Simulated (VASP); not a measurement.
# CeMg (Pm-3m) in VASP: single point with PBE

Aim: the single point of CeMg with PBE.

Program: VASP 6.6.1. These are calculated values, not measurements. Logs are shortened: lines on timing, memory, paths and dates and some standing lists are left out, and cuts for length are marked.

**1. The crystal as given**

Symmetry: Pm-3m, No. 221, cubic system. The conventional cell has a = 3.839 Å, b = 3.839 Å, c = 3.839 Å, α = 90.00°, β = 90.00°, γ = 90.00°. Ce (site symmetry m-3m) is surrounded by 8 Mg at 3.32 Å. Mg (site symmetry m-3m) is surrounded by 8 Ce at 3.32 Å.

The cell comes from a database or a generator and needn't be the stable form of this composition.

**2. Single point, PBE, non-collinear spin, zero start, spin-orbit coupling**

The input, INCAR:

```
PREC = Accurate
ENCUT = 520
EDIFF = 1E-7
ISMEAR = -1
SIGMA = 0.03
LREAL = False
LASPH = True
NELM = 150
ALGO = Normal
ISIF = 2
LWAVE = False
LCHARG = False
MAGMOM = 0 0 0 0 0 0
LORBIT = 11
LSORBIT = True
GGA_COMPAT = False
LORBMOM = True
LMAXMIX = 6
GGA = PE
NBANDS = 26
```

The input, KPOINTS:

```
Automatic mesh
0
Gamma
  10 10 10
```

The input, POSCAR:

```
CeMg
1.0
    3.8387220000      0.0000000000      0.0000000000
    0.0000000000      3.8387220000      0.0000000000
    0.0000000000      0.0000000000      3.8387220000
Ce Mg
1 1
Direct
    0.5000000000      0.5000000000      0.5000000000
    0.0000000000      0.0000000000      0.0000000000
```

Potentials or basis: VASP PAW PBE potentials, release 64 (Ce, Mg).

The run is started by

```bash
cat potpaw_PBE.64/Ce/POTCAR potpaw_PBE.64/Mg/POTCAR > POTCAR
mpirun -np 1 vasp_ncl > vasp.out
```

OUTCAR:

```text
PREC = Accurate
   ENCUT = 520
   EDIFF = 1E-7
   ISMEAR = -1
   LREAL = False
   LASPH = True
   NELM = 150
   ISIF = 2
   LORBIT = 11
   LSORBIT = True
   GGA = PE

 ion  position               nearest neighbor table
   1  0.500  0.500  0.500-   2 3.32   2 3.32   2 3.32   2 3.32   2 3.32   2 3.32   2 3.32   2 3.32

   2  0.000  0.000  0.000-   1 3.32   1 3.32   1 3.32   1 3.32   1 3.32   1 3.32   1 3.32   1 3.32

  LATTYP: Found a simple cubic cell.
 ALAT       =     3.8387220000

  Lattice vectors:

 A1 = (   3.8387220000,   0.0000000000,   0.0000000000)
 A2 = (   0.0000000000,   3.8387220000,   0.0000000000)
 A3 = (   0.0000000000,   0.0000000000,   3.8387220000)

Analysis of symmetry for initial positions (statically):
=====================================================================
 Subroutine PRICEL returns:
 Original cell was already a primitive cell.

 Routine SETGRP: Setting up the symmetry group for a
 simple cubic supercell.

 Subroutine GETGRP returns: Found 48 space group operations
 (whereof 48 operations were pure point group operations)
 out of a pool of 48 trial point group operations.

The static configuration has the point symmetry O_h .

Analysis of symmetry for dynamics (positions and initial velocities):
=====================================================================
 Subroutine PRICEL returns:
 Original cell was already a primitive cell.

 Routine SETGRP: Setting up the symmetry group for a
 simple cubic supercell.

 Subroutine GETGRP returns: Found 48 space group operations
 (whereof 48 operations were pure point group operations)
 out of a pool of 48 trial point group operations.

The dynamic configuration has the point symmetry O_h .

Analysis of structural, dynamic, and magnetic symmetry:
=====================================================================
 Subroutine PRICEL returns:
 Original cell was already a primitive cell.

 Routine SETGRP: Setting up the symmetry group for a
 simple cubic supercell.

 Subroutine GETGRP returns: Found 48 space group operations
 (whereof 48 operations were pure point group operations)
 out of a pool of 48 trial point group operations.

The overall configuration has the point symmetry O_h .

 Subroutine INISYM returns: Found 48 space group operations
 (whereof 48 operations are pure point group operations),
 and found     1 'primitive' translations

----------------------------------------------------------------------------------------

                                     Primitive cell

  volume of cell :      56.5666

  direct lattice vectors                    reciprocal lattice vectors
     3.838722000  0.000000000  0.000000000     0.260503365  0.000000000  0.000000000
     0.000000000  3.838722000  0.000000000     0.000000000  0.260503365  0.000000000
     0.000000000  0.000000000  3.838722000     0.000000000  0.000000000  0.260503365

  length of vectors
     3.838722000  3.838722000  3.838722000     0.260503365  0.260503365  0.260503365

  position of ions in fractional coordinates (direct lattice)
     0.500000000  0.500000000  0.500000000
     0.000000000  0.000000000  0.000000000

  ion indices of the primitive-cell ions
   primitive index   ion index
                 1           1
                 2           2

----------------------------------------------------------------------------------------

 KPOINTS: Automatic mesh

Automatic generation of k-mesh.
 Grid dimensions read from file:
[... 105 lines left out ...]

 number of electron      13.9999999 magnetization       0.0000000     -0.0000000     -0.0000000

 Free energy of the ion-electron system (eV)
  ---------------------------------------------------
  ext. energy  EPLUGINS =         0.00000000
  ---------------------------------------------------
  free energy    TOTEN  =        -7.64177648 eV

  energy without entropy =       -7.62703154  energy(sigma->0) =       -7.63440401

 E-fermi :   5.1299     XC(G=0):  -9.4927

 val. band max:        5.1273456238   @ k =   0.5000   0.1000   0.0000
 cond. band min:       5.1312625488   @ k =   0.3000   0.3000   0.0000
 fundamental gap:      0.0039169251
 Fermi energy:         5.1298751757

 k-point     1 :       0.0000    0.0000    0.0000
  band No.  band energies     occupation
      1     -29.6061      1.00000
      2     -29.6061      1.00000
      3     -13.9620      1.00000
      4     -13.9620      1.00000
      5     -11.3280      1.00000
      6     -11.3280      1.00000
[... 685 lines left out ...]
     25       5.6989      0.00000
     26       5.7007      0.00000

 [... further k-points ...]

------------------------ aborting loop because EDIFF is reached ----------------------------------------

  FORCE on cell =-STRESS in cart. coord.  units (eV):
  Direction    XX          YY          ZZ          XY          YZ          ZX
  --------------------------------------------------------------------------------------
  -------------------------------------------------------------------------------------
  Total       -0.1295575     -0.1295575     -0.1295575      0.0000000      0.0000000     -0.0000000
  in kB       -3.6695540     -3.6695540     -3.6695540      0.0000000      0.0000000     -0.0000000
  external PRESSURE =      -3.6695540 kB  Pullay stress =       0.0000000 kB

 VOLUME and BASIS-vectors are now :
 -----------------------------------------------------------------------------
  energy-cutoff  :      520.00
  volume of cell :       56.57
      direct lattice vectors                 reciprocal lattice vectors
     3.838722000  0.000000000  0.000000000     0.260503365  0.000000000  0.000000000
     0.000000000  3.838722000  0.000000000     0.000000000  0.260503365  0.000000000
     0.000000000  0.000000000  3.838722000     0.000000000  0.000000000  0.260503365

 POSITION                                       TOTAL-FORCE (eV/Angst)
 -----------------------------------------------------------------------------------
      1.91936      1.91936      1.91936         0.000000      0.000000      0.000000
      0.00000      0.00000      0.00000         0.000000      0.000000      0.000000
 -----------------------------------------------------------------------------------
    total drift:                                0.000000      0.000000      0.000000

  FREE ENERGIE OF THE ION-ELECTRON SYSTEM (eV)
  ---------------------------------------------------
  free  energy   TOTEN  =        -7.6417764793 eV

  energy  without entropy=       -7.6270315427  energy(sigma->0) =       -7.63440401

 orbital moment (x)

 # of ion     p       d       f       tot
 ------------------------------------------------
  1         0.000   0.000   0.000   0.000
  2         0.000   0.000   0.000   0.000
 ------------------------------------------------
            0.000   0.000   0.000   0.000

 orbital moment (y)

 # of ion     p       d       f       tot
 ------------------------------------------------
  1        -0.000  -0.000  -0.000  -0.000
  2         0.000  -0.000   0.000  -0.000
 ------------------------------------------------
           -0.000  -0.000  -0.000  -0.000

 orbital moment (z)

 # of ion     p       d       f       tot
 ------------------------------------------------
  1         0.000   0.000  -0.000  -0.000
  2         0.000   0.000   0.000   0.000
 ------------------------------------------------
            0.000   0.000  -0.000  -0.000

 Spin-Orbit-Coupling matrix elements

 Ion:    1  E_soc:     -0.7547270
 l=   1
     0.0000000    -0.1096188    -0.1096188
    -0.1096188     0.0000000    -0.1096188
    -0.1096188    -0.1096188     0.0000000
 l=   2
     0.0000000    -0.0003158     0.0000000    -0.0003158    -0.0012300
    -0.0003158     0.0000000    -0.0009225    -0.0003158    -0.0003075
     0.0000000    -0.0009225     0.0000000    -0.0009225     0.0000000
    -0.0003158    -0.0003158    -0.0009225     0.0000000    -0.0003075
    -0.0012300    -0.0003075     0.0000000    -0.0003075     0.0000000
 l=   3
     0.0000000    -0.0017952     0.0000000     0.0000000     0.0000000    -0.0016871    -0.0083321
    -0.0017952     0.0000000    -0.0029920     0.0000000    -0.0029920    -0.0047872    -0.0017952
     0.0000000    -0.0029920     0.0000000    -0.0052843    -0.0015039    -0.0028646     0.0000000
     0.0000000     0.0000000    -0.0052843     0.0000000    -0.0052843     0.0000000     0.0000000
     0.0000000    -0.0029920    -0.0015039    -0.0052843     0.0000000    -0.0028646     0.0000000
    -0.0016871    -0.0047872    -0.0028646     0.0000000    -0.0028646     0.0000000    -0.0016871
    -0.0083321    -0.0017952     0.0000000     0.0000000     0.0000000    -0.0016871     0.0000000

 Ion:    2  E_soc:      0.0001966
 l=   1
     0.0000000     0.0000326     0.0000326
     0.0000326     0.0000000     0.0000326
     0.0000326     0.0000326     0.0000000
 l=   2
     0.0000000     0.0000000     0.0000000     0.0000000     0.0000002
     0.0000000     0.0000000     0.0000001     0.0000000     0.0000000
     0.0000000     0.0000001     0.0000000     0.0000001     0.0000000
     0.0000000     0.0000000     0.0000001     0.0000000     0.0000000
     0.0000002     0.0000000     0.0000000     0.0000000     0.0000000
 l=   3
     0.0000000     0.0000000     0.0000000     0.0000000     0.0000000     0.0000000     0.0000000
     0.0000000     0.0000000     0.0000000     0.0000000     0.0000000     0.0000000     0.0000000
     0.0000000     0.0000000     0.0000000     0.0000000     0.0000000     0.0000000     0.0000000
     0.0000000     0.0000000     0.0000000     0.0000000     0.0000000     0.0000000     0.0000000
     0.0000000     0.0000000     0.0000000     0.0000000     0.0000000     0.0000000     0.0000000
     0.0000000     0.0000000     0.0000000     0.0000000     0.0000000     0.0000000     0.0000000
     0.0000000     0.0000000     0.0000000     0.0000000     0.0000000     0.0000000     0.0000000

 total charge

# of ion       s       p       d       f       tot
--------------------------------------------------
    1        2.066   5.651   0.891   0.994   9.601
    2        0.245   0.131   0.013   0.000   0.388
--------------------------------------------------
tot          2.311   5.781   0.903   0.994   9.990

 magnetization (x)

# of ion       s       p       d       f       tot
--------------------------------------------------
    1       -0.000  -0.000  -0.000  -0.000  -0.000
    2        0.000   0.000   0.000   0.000   0.000
--------------------------------------------------
tot         -0.000  -0.000  -0.000  -0.000  -0.000

 magnetization (y)

# of ion       s       p       d       f       tot
--------------------------------------------------
    1       -0.000  -0.000   0.000  -0.000  -0.000
    2       -0.000   0.000   0.000   0.000   0.000
--------------------------------------------------
tot         -0.000   0.000   0.000  -0.000  -0.000

 magnetization (z)

# of ion       s       p       d       f       tot
--------------------------------------------------
    1       -0.000  -0.000   0.000  -0.000   0.000
    2        0.000   0.000  -0.000   0.000   0.000
--------------------------------------------------
tot         -0.000  -0.000   0.000  -0.000   0.000
```

Wall time 2.7 min (1 thread of Intel Xeon 6975P-C (Granite Rapids), shared host); peak memory 0.38 GiB.

Results:

* Free energy: -7.6418 eV
* Pressure: -0.4 GPa
* Net moment: 0.00 μB per cell
* Valence electrons inside the program's atomic spheres: Ce 9.60; Mg 0.39

Moments on the atoms (μB; x, y, z):
```
Ce  0.00 0.00 0.00
Mg  0.00 0.00 0.00
```

Caveat: the magnetic or orbital state may not be the lowest; without U or exact exchange the f levels are misplaced, which can shift volumes. The state reached can hang on the start; a lower one may exist.
